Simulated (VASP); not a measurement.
# NbRu (P4/mmm) in VASP: notebook

NbRu is run at these levels: PBEsol; tasks: single point.

Program: VASP 6.6.1. These are calculated values, not measurements. Logs are shortened: lines on timing, memory, paths and dates and some standing lists are left out, and cuts for length are marked.

## Step 1: The cell of the first run

It takes space group P4/mmm (No. 123, tetragonal). Conventional cell: a = 3.184 Å, b = 3.184 Å, c = 3.343 Å, α = 90.00°, β = 90.00°, γ = 90.00°. Nb (site symmetry 4/mmm) has 8 Ru at 2.80 Å and 6 Nb at 3.18 to 3.34 Å within 3.7 Å. Ru (site symmetry 4/mmm) has 8 Nb at 2.80 Å and 6 Ru at 3.18 to 3.34 Å within 3.7 Å.

## Step 2: Single point, PBEsol (strain +0.000 along x and y, +0.050 along z)

Contents of INCAR:

```
SYSTEM = NbRu
PREC = Accurate ; ENCUT = 520
EDIFF = 1E-7 ; ISMEAR = 0
SIGMA = 0.15 ; LREAL = .False.
LASPH = .True. ; NELM = 60
ALGO = Fast ; ISIF = 2
LWAVE = .False. ; LCHARG = .True.
GGA = PS ; LELF = .True.
LVHAR = .True. ; NBANDS = 20
```

Contents of KPOINTS:

```
regular mesh
0
Gamma
  16 16 16
  0 0 0
```

Contents of POSCAR:

```
NbRu
1.0
    3.1840000000      0.0000000000      0.0000000000
    0.0000000000      3.1840000000      0.0000000000
    0.0000000000      0.0000000000      3.3432000000
Nb Ru
1 1
Direct
    0.0000000000      0.0000000000      0.0000000000
    0.5000000000      0.5000000000      0.5000000000
```

Potentials or basis: VASP PAW PBE potentials, release 64 (Nb_sv, Ru_pv).

Command:

```
> cat potpaw_PBE.64/Nb_sv/POTCAR potpaw_PBE.64/Ru_pv/POTCAR > POTCAR
> mpirun -np 1 vasp_std > vasp.out
```

OUTCAR:

```text
SYSTEM = NbRu
   PREC = Accurate
   ENCUT = 520
   EDIFF = 1E-7
   ISMEAR = 0
   LREAL = .False.
   LASPH = .True.
   NELM = 60
   ISIF = 2
   GGA = PS

 ion  position               nearest neighbor table
   1  0.000  0.000  0.000-   2 2.80   2 2.80   2 2.80   2 2.80   2 2.80   2 2.80   2 2.80   2 2.80

   2  0.500  0.500  0.500-   1 2.80   1 2.80   1 2.80   1 2.80   1 2.80   1 2.80   1 2.80   1 2.80

  LATTYP: Found a simple tetragonal cell.
 ALAT       =     3.1840000000
 C/A-ratio  =     1.0500000000

  Lattice vectors:

 A1 = (   3.1840000000,   0.0000000000,   0.0000000000)
 A2 = (   0.0000000000,   3.1840000000,   0.0000000000)
 A3 = (   0.0000000000,   0.0000000000,   3.3432000000)

Analysis of symmetry for initial positions (statically):
=====================================================================
 Subroutine PRICEL returns:
 Original cell was already a primitive cell.

 Routine SETGRP: Setting up the symmetry group for a
 simple tetragonal supercell.

 Subroutine GETGRP returns: Found 16 space group operations
 (whereof 16 operations were pure point group operations)
 out of a pool of 16 trial point group operations.

The static configuration has the point symmetry D_4h.

Analysis of symmetry for dynamics (positions and initial velocities):
=====================================================================
 Subroutine PRICEL returns:
 Original cell was already a primitive cell.

 Routine SETGRP: Setting up the symmetry group for a
 simple tetragonal supercell.

 Subroutine GETGRP returns: Found 16 space group operations
 (whereof 16 operations were pure point group operations)
 out of a pool of 16 trial point group operations.

The dynamic configuration has the point symmetry D_4h.

 Subroutine INISYM returns: Found 16 space group operations
 (whereof 16 operations are pure point group operations),
 and found     1 'primitive' translations

----------------------------------------------------------------------------------------

                                     Primitive cell

  volume of cell :      33.8929

  direct lattice vectors                    reciprocal lattice vectors
     3.184000000  0.000000000  0.000000000     0.314070352  0.000000000  0.000000000
     0.000000000  3.184000000  0.000000000     0.000000000  0.314070352  0.000000000
     0.000000000  0.000000000  3.343200000     0.000000000  0.000000000  0.299114621

  length of vectors
     3.184000000  3.184000000  3.343200000     0.314070352  0.314070352  0.299114621

  position of ions in fractional coordinates (direct lattice)
     0.000000000  0.000000000  0.000000000
     0.500000000  0.500000000  0.500000000

  ion indices of the primitive-cell ions
   primitive index   ion index
                 1           1
                 2           2

----------------------------------------------------------------------------------------

 KPOINTS: regular mesh

Automatic generation of k-mesh.
 Grid dimensions read from file:
 generate k-points for:   16   16   16

 Generating k-lattice:

  Cartesian coordinates                     Fractional coordinates (reciprocal lattice)
     0.019629397  0.000000000  0.000000000     0.062500000  0.000000000  0.000000000
     0.000000000  0.019629397  0.000000000     0.000000000  0.062500000  0.000000000
     0.000000000  0.000000000  0.018694664     0.000000000  0.000000000  0.062500000

  Length of vectors
     0.019629397  0.019629397  0.018694664

  Shift w.r.t. Gamma in fractional coordinates (k-lattice)
     0.000000000  0.000000000  0.000000000

 Subroutine IBZKPT returns following result:
 ===========================================

 Found    405 irreducible k-points:

 Following reciprocal coordinates:
            Coordinates               Weight
  0.000000  0.000000  0.000000      1.000000
  0.062500  0.000000  0.000000      4.000000
  0.125000  0.000000  0.000000      4.000000
  0.187500  0.000000  0.000000      4.000000
  0.250000  0.000000  0.000000      4.000000
  0.312500  0.000000  0.000000      4.000000
[... 16 lines left out ...]
  0.437500  0.125000  0.000000      8.000000
  0.500000  0.125000  0.000000      4.000000
 [... further k-points ...]
   k-points           NKPTS =    405   k-points in BZ     NKDIM =    405   number of bands    NBANDS=     20
   number of dos      NEDOS =    301   number of ions     NIONS =      2
   total plane-waves  NPLWV =  16128
   dimension x,y,z NGX =    24 NGY =   24 NGZ =   28
   dimension x,y,z NGXF=    48 NGYF=   48 NGZF=   56
   ions per type =               1   1
   NGX,Y,Z   is equivalent  to a cutoff of  12.53, 12.53, 13.92 a.u.
   NGXF,Y,Z  is equivalent  to a cutoff of  25.06, 25.06, 27.85 a.u.
 SYSTEM =  NbRu
   PREC   = accura    normal or accurate (medium, high low for compatibility)
   ISTART =      0    job   : 0-new  1-cont  2-samecut
   ICHARG =      2    charge: 1-file 2-atom 10-const
   ISPIN  =      1    spin polarized calculation?
   LNONCOLLINEAR =      F non collinear calculations
   LSORBIT =      F    spin-orbit coupling
   LASPH  =      T    aspherical Exc in radial PAW
   ENCUT  =  520.0 eV  38.22 Ry    6.18 a.u.   5.92  5.92  6.22*2*pi/ulx,y,z
   NELM   =     60;   NELMIN=  2; NELMDL= -5     # of ELM steps
   EDIFF  = 0.1E-06   stopping-criterion for ELM
   LREAL  =      F    real-space projection
   EDIFFG = 0.1E-05   stopping-criterion for IOM
   NSW    =      0    number of steps for IOM
   IBRION =     -1    ionic relax: 0-MD 1-quasi-New 2-CG
   NFREE  =      0    steps in history (QN), initial steepest desc. (CG)
   ISIF   =      2    stress and relaxation
   ISYM   =      2    0-nonsym 1-usesym 2-fastsym
   POTIM  = 0.5000    time-step for ionic-motion
   TEBEG  =    0.0;   TEEND  =   0.0 temperature during run
   PSTRESS=    0.0 pullay stress
   NELECT =      27.0000    total number of electrons
   NUPDOWN=      -1.0000    fix difference up-down
   EMIN   =  10.00;   EMAX   =-10.00  energy-range for DOS
   EFERMI =   0.00;   METHOD = LEGACY
   ISMEAR =     0;   SIGMA  =   0.15  broadening in eV -4-tet -1-fermi 0-gaus
   EFERMI_NEDOS =   21; number of points for ismear=-14 and -15
   IALGO  =     68    algorithm
   IMIX   =      4    mixing-type and parameters
     AMIX     =   0.40;   BMIX     =  1.00
     AMIX_MAG =   1.60;   BMIX_MAG =  1.00
  volume/ion in A,a.u.               =      16.95       114.36
  Fermi-wavevector in a.u.,A,eV,Ry     =   1.517609  2.867865 31.336087  2.303137
  Thomas-Fermi vector in A             =   2.626841
   LORBIT       =      0    0 simple, 1 ext, 2 COOP (PROOUT), +10 PAW based schemes
   GGA     = PS    functional components
   LHFCALC =     F    Hartree Fock is set to
   AEXX    =    0.0000 exact exchange contribution
   IVDW    =     0    specifies the selected vdW correction
   LEPSILON=     F    determine dielectric tensor
   LRPA    =     F    only Hartree local field effects (RPA)
 non-spin polarized calculation
 RMM-DIIS sequential band-by-band and
 Gauss-broadening in eV      SIGMA  =   0.15
  energy-cutoff  :      520.00
  volume of cell :       33.89
 maximum number of plane-waves:       932
 NGX is ok and might be reduce to    24
   NGX = 11   NGY = 11   NGZ = 13

 number of electron      26.9999998 magnetization

 Free energy of the ion-electron system (eV)
  ---------------------------------------------------
  ext. energy  EPLUGINS =         0.00000000
  ---------------------------------------------------
  free energy    TOTEN  =       -21.26935486 eV

  energy without entropy =      -21.23532013  energy(sigma->0) =      -21.25233750

 E-fermi :  11.3590     XC(G=0): -12.9606

 val. band max:       11.3579425984   @ k =   0.2500   0.0625   0.5000
 cond. band min:      11.3635769226   @ k =   0.4375   0.0000   0.3125
 fundamental gap:      0.0056343242
 Fermi energy:        11.3589844967

 k-point     1 :       0.0000    0.0000    0.0000
  band No.  band energies     occupation
      1     -44.1797      2.00000
      2     -31.5090      2.00000
      3     -31.5090      2.00000
      4     -31.5030      2.00000
      5     -20.1057      2.00000
      6     -20.0462      2.00000
[... 12 lines left out ...]
     19      18.5472      0.00000
     20      19.8124      0.00000

 k-point     2 :       0.0625    0.0000    0.0000
  band No.  band energies     occupation
      1     -44.1786      2.00000
      2     -31.5124      2.00000
      3     -31.5085      2.00000
      4     -31.5024      2.00000
      5     -20.1053      2.00000
      6     -20.0608      2.00000
[... 12 lines left out ...]
     19      18.9011      0.00000
     20      19.5387      0.00000

 k-point     3 :       0.1250    0.0000    0.0000
  band No.  band energies     occupation
      1     -44.1758      2.00000
      2     -31.5221      2.00000
      3     -31.5072      2.00000
      4     -31.5009      2.00000
      5     -20.1042      2.00000
      6     -20.1023      2.00000
[... 12 lines left out ...]
     19      18.8338      0.00000
     20      19.7692      0.00000

 k-point     4 :       0.1875    0.0000    0.0000
  band No.  band energies     occupation
      1     -44.1714      2.00000
      2     -31.5365      2.00000
      3     -31.5052      2.00000
      4     -31.4986      2.00000
      5     -20.1640      2.00000
      6     -20.1025      2.00000
[... 12 lines left out ...]
     19      17.9234      0.00000
     20      20.8988      0.00000

 k-point     5 :       0.2500    0.0000    0.0000
  band No.  band energies     occupation
      1     -44.1663      2.00000
      2     -31.5534      2.00000
      3     -31.5028      2.00000
      4     -31.4960      2.00000
      5     -20.2360      2.00000
      6     -20.1006      2.00000
[... 12 lines left out ...]
     19      17.0007      0.00000
     20      22.1647      0.00000
[... 353 lines left out ...]
      6     -20.0942      2.00000
[... 12 lines left out ...]
     19      16.7393      0.00000
     20      22.9660      0.00000

 k-point    22 :       0.3750    0.1250    0.0000
  band No.  band energies     occupation
      1     -44.1524      2.00000
      2     -31.5851      2.00000
      3     -31.5138      2.00000
      4     -31.4895      2.00000
      5     -20.3571      2.00000
      6     -20.0919      2.00000
[... 12 lines left out ...]
     19      16.0362      0.00000
     20      23.6952      0.00000

 k-point    23 :       0.4375    0.1250    0.0000
  band No.  band energies     occupation
      1     -44.1494      2.00000
      2     -31.5948      2.00000
      3     -31.5128      2.00000
      4     -31.4880      2.00000
      5     -20.3956      2.00000
      6     -20.0904      2.00000
[... 12 lines left out ...]
     19      15.6488      0.00000
     20      24.3006      0.00000

 k-point    24 :       0.5000    0.1250    0.0000
  band No.  band energies     occupation
      1     -44.1484      2.00000
      2     -31.5983      2.00000
      3     -31.5124      2.00000
      4     -31.4875      2.00000
      5     -20.4091      2.00000
      6     -20.0898      2.00000
[... 12 lines left out ...]
     19      15.5398      0.00000
     20      24.5254      0.00000

 [... further k-points ...]
[... 5 lines left out ...]
  --------------------------------------------------------------------------------------
  -------------------------------------------------------------------------------------
  Total       -4.4216492     -4.4216492     -3.3683238      0.0000000      0.0000000     -0.0000000
  in kB     -209.0192999   -209.0192999   -159.2267178      0.0000000      0.0000000     -0.0000000
  external PRESSURE =    -192.4217725 kB  Pullay stress =       0.0000000 kB

 VOLUME and BASIS-vectors are now :
 -----------------------------------------------------------------------------
  energy-cutoff  :      520.00
  volume of cell :       33.89
      direct lattice vectors                 reciprocal lattice vectors
     3.184000000  0.000000000  0.000000000     0.314070352  0.000000000  0.000000000
     0.000000000  3.184000000  0.000000000     0.000000000  0.314070352  0.000000000
     0.000000000  0.000000000  3.343200000     0.000000000  0.000000000  0.299114621

 POSITION                                       TOTAL-FORCE (eV/Angst)
 -----------------------------------------------------------------------------------
      0.00000      0.00000      0.00000         0.000000      0.000000      0.000000
      1.59200      1.59200      1.67160         0.000000      0.000000      0.000000
 -----------------------------------------------------------------------------------
    total drift:                                0.000000      0.000000     -0.000000

  FREE ENERGIE OF THE ION-ELECTRON SYSTEM (eV)
  ---------------------------------------------------
  free  energy   TOTEN  =       -21.2693548629 eV

  energy  without entropy=      -21.2353201345  energy(sigma->0) =      -21.25233750
```

It took 10 min on 1 thread of Oxide Virtual Turin-like, shared host; peak memory 0.33 GiB.

Results:

* Free energy: -21.2694 eV
* Pressure: -19.2 GPa
* Band gap on the k mesh: zero (an odd number of electrons rules out a gap without spin polarisation)

Levels at points of the mesh, in eV from the Fermi level:
```csv
k point,band 10,band 11,band 12,band 13,band 14,band 15,band 16,band 17
"(0.00, 0.00, 0.00)",-5.17,-2.16,-2.16,-1.79,0.52,1.10,3.15,3.24
"(0.50, 0.00, 0.00)",-3.31,-2.17,-2.00,-1.93,-1.16,-0.50,-0.05,1.15
"(0.50, 0.50, 0.00)",-3.87,-3.87,-0.06,0.46,1.20,1.20,1.73,3.27
"(0.00, 0.00, 0.50)",-3.47,-2.20,-1.84,-1.84,-1.00,0.08,0.08,0.47
"(0.50, 0.00, 0.50)",-3.42,-3.40,-0.44,0.13,0.84,0.91,1.03,2.97
"(0.50, 0.50, 0.50)",-3.13,-2.81,-2.56,-2.56,-0.24,-0.01,2.96,3.36
```

Caveat: the cell differs from its parent crystal (strain +0.000 along x and y, +0.050 along z); the cell stands under tension; the PAW data sets were made with another functional, which shifts forces and pressure a little.

## Step 3: Single point, PBEsol (strain +0.025 along x and y, +0.000 along z)

Contents of INCAR:

```
PREC = Accurate
ENCUT = 520
EDIFF = 1E-7
ISMEAR = 0
SIGMA = 0.15
LREAL = F
LASPH = T
NELM = 80
ALGO = Fast
ISIF = 2
LWAVE = F
LCHARG = T
GGA = PS
LELF = T
LVHAR = T
NBANDS = 20
```

Contents of KPOINTS:

```
Automatic mesh
0
Gamma
  16 16 16
```

Contents of POSCAR:

```
NbRu
1.0
    3.2636000000      0.0000000000      0.0000000000
    0.0000000000      3.2636000000      0.0000000000
    0.0000000000      0.0000000000      3.1840000000
Nb Ru
1 1
Direct
    0.0000000000      0.0000000000      0.0000000000
    0.5000000000      0.5000000000      0.5000000000
```

Potentials or basis: VASP PAW PBE potentials, release 64 (Nb_sv, Ru_pv).

Command:

```
> cat potpaw_PBE.64/Nb_sv/POTCAR potpaw_PBE.64/Ru_pv/POTCAR > POTCAR
> mpirun -np 1 vasp_std > vasp.out
```

It took 6.5 min on 1 thread of Oxide Virtual Turin-like, shared host; peak memory 0.33 GiB.

It converged, with:

* Free energy: -21.2506 eV
* Pressure: -19.3 GPa
* Band gap on the k mesh: zero (an odd number of electrons rules out a gap without spin polarisation)

Stress tensor (GPa, compression positive):
```
-18.49   0.00   0.00
  0.00 -18.49   0.00
  0.00   0.00 -20.79
```

Levels at points of the mesh, in eV from the Fermi level:
```csv
k point,band 9,band 10,band 11,band 12,band 13,band 14,band 15,band 16,band 17,band 18
"(0.00, 0.00, 0.00)",-5.25,-5.21,-2.22,-2.01,-2.01,0.64,0.95,3.15,3.15,3.20
"(0.50, 0.00, 0.00)",-4.00,-3.43,-2.13,-2.04,-1.91,-1.12,-0.25,-0.01,0.76,1.67
"(0.50, 0.50, 0.00)",-5.16,-3.45,-3.45,-0.30,-0.10,0.82,0.82,1.04,2.89,3.48
"(0.00, 0.00, 0.50)",-3.86,-3.35,-2.09,-2.09,-2.02,-1.21,-0.32,-0.32,1.12,1.55
"(0.50, 0.00, 0.50)",-5.18,-3.69,-3.69,-0.24,0.22,0.98,1.02,1.37,3.08,3.47
"(0.50, 0.50, 0.50)",-3.26,-3.16,-2.72,-2.72,-2.58,-0.22,-0.10,3.04,3.22,6.62
```

Caveat: the cell differs from its parent crystal (strain +0.025 along x and y, +0.000 along z); the cell stands under tension; the PAW data sets were made with another functional, which shifts forces and pressure a little.

## Step 4: Single point, PBEsol (strain +0.050 along x and y, -0.025 along z)

Contents of INCAR:

```
SYSTEM = NbRu
PREC     = Accurate       ! precision mode
ENCUT    = 520            ! plane-wave cutoff, eV
EDIFF    = 1E-6           ! SCF threshold, eV
ISMEAR   = 0              ! smearing method
SIGMA    = 0.15           ! smearing width, eV
LREAL    = .FALSE.        ! projectors in reciprocal space
LASPH    = .TRUE.         ! aspherical terms in the spheres
NELM     = 80             ! most SCF steps
ALGO     = Fast           ! electronic algorithm
ISIF     = 2              ! what is computed and relaxed
LWAVE    = .FALSE.        ! write WAVECAR
LCHARG   = .TRUE.         ! write CHGCAR
GGA      = PS             ! functional
LELF     = .TRUE.         ! ELF
LVHAR    = .TRUE.       
NBANDS   = 20             ! bands
```

Contents of KPOINTS:

```
regular mesh
0
G
  16 16 16
  0 0 0
```

Contents of POSCAR:

```
NbRu
1.0
    3.3432000000      0.0000000000      0.0000000000
    0.0000000000      3.3432000000      0.0000000000
    0.0000000000      0.0000000000      3.1044000000
Nb Ru
1 1
Direct
    0.0000000000      0.0000000000      0.0000000000
    0.5000000000      0.5000000000      0.5000000000
```

Command:

```
> cat potpaw_PBE.64/Nb_sv/POTCAR potpaw_PBE.64/Ru_pv/POTCAR > POTCAR
> mpirun -np 1 vasp_std > vasp.out
```

It took 8.7 min on 1 thread of Oxide Virtual Turin-like, shared host; peak memory 0.35 GiB.

It converged, with:

| Quantity | Value |
| --- | --- |
| Free energy | -21.1569 eV |
| Pressure | -22.8 GPa |
| Band gap on the k mesh | zero (an odd number of electrons rules out a gap without spin polarisation) |

Stress tensor (GPa, compression positive):
```
-23.11   0.00   0.00
  0.00 -23.11   0.00
  0.00   0.00 -22.23
```

Levels at points of the mesh, in eV from the Fermi level:
| k point | band 9 | band 10 | band 11 | band 12 | band 13 | band 14 | band 15 | band 16 | band 17 | band 18 |
| --- | --- | --- | --- | --- | --- | --- | --- | --- | --- | --- |
| (0.00, 0.00, 0.00) | -5.03 | -4.89 | -2.31 | -1.67 | -1.67 | 0.39 | 1.26 | 3.15 | 3.15 | 3.24 |
| (0.50, 0.00, 0.00) | -3.93 | -3.24 | -2.04 | -1.95 | -1.53 | -0.88 | -0.25 | 0.45 | 0.59 | 1.85 |
| (0.50, 0.50, 0.00) | -4.91 | -2.88 | -2.88 | -0.35 | -0.34 | 0.65 | 0.66 | 0.66 | 2.66 | 3.44 |
| (0.00, 0.00, 0.50) | -3.51 | -3.04 | -2.06 | -2.06 | -1.69 | -1.17 | -0.45 | -0.45 | 1.46 | 1.69 |
| (0.50, 0.00, 0.50) | -4.95 | -3.61 | -3.60 | -0.24 | 0.69 | 1.16 | 1.23 | 1.53 | 3.29 | 3.34 |
| (0.50, 0.50, 0.50) | -3.14 | -2.86 | -2.65 | -2.65 | -2.23 | -0.23 | 0.12 | 2.85 | 3.36 | 6.67 |

Caveat: the cell differs from its parent crystal (strain +0.050 along x and y, -0.025 along z); the cell stands under tension; the PAW data sets were made with another functional, which shifts forces and pressure a little.

## Step 5: Summary

```tsv
cell	further INCAR settings	gap on the mesh (eV)	pressure (GPa)
a = 3.184, b = 3.184, c = 3.343 Å, 2 atoms	ALGO = Fast; EDIFF = 1e-07; NBANDS = 20	none	-19.2
a = 3.264, b = 3.264, c = 3.184 Å, 2 atoms	ALGO = Fast; EDIFF = 1e-07; NBANDS = 20	none	-19.3
a = 3.343, b = 3.343, c = 3.104 Å, 2 atoms	ALGO = Fast; EDIFF = 1e-06; NBANDS = 20	none	-22.8
```

Alike in all rows: task single point; level PBEsol; potentials or basis VASP PAW PBE potentials, release 64 (Nb_sv, Ru_pv); no spin polarisation; k mesh 16 × 16 × 16; cutoff (eV) 520; smearing gaussian 0.15 eV.

Caveats: the cell stands under tension; the PAW data sets were made with another functional, which shifts forces and pressure a little.

Absolute energies hang on the potentials; compare differences alone.
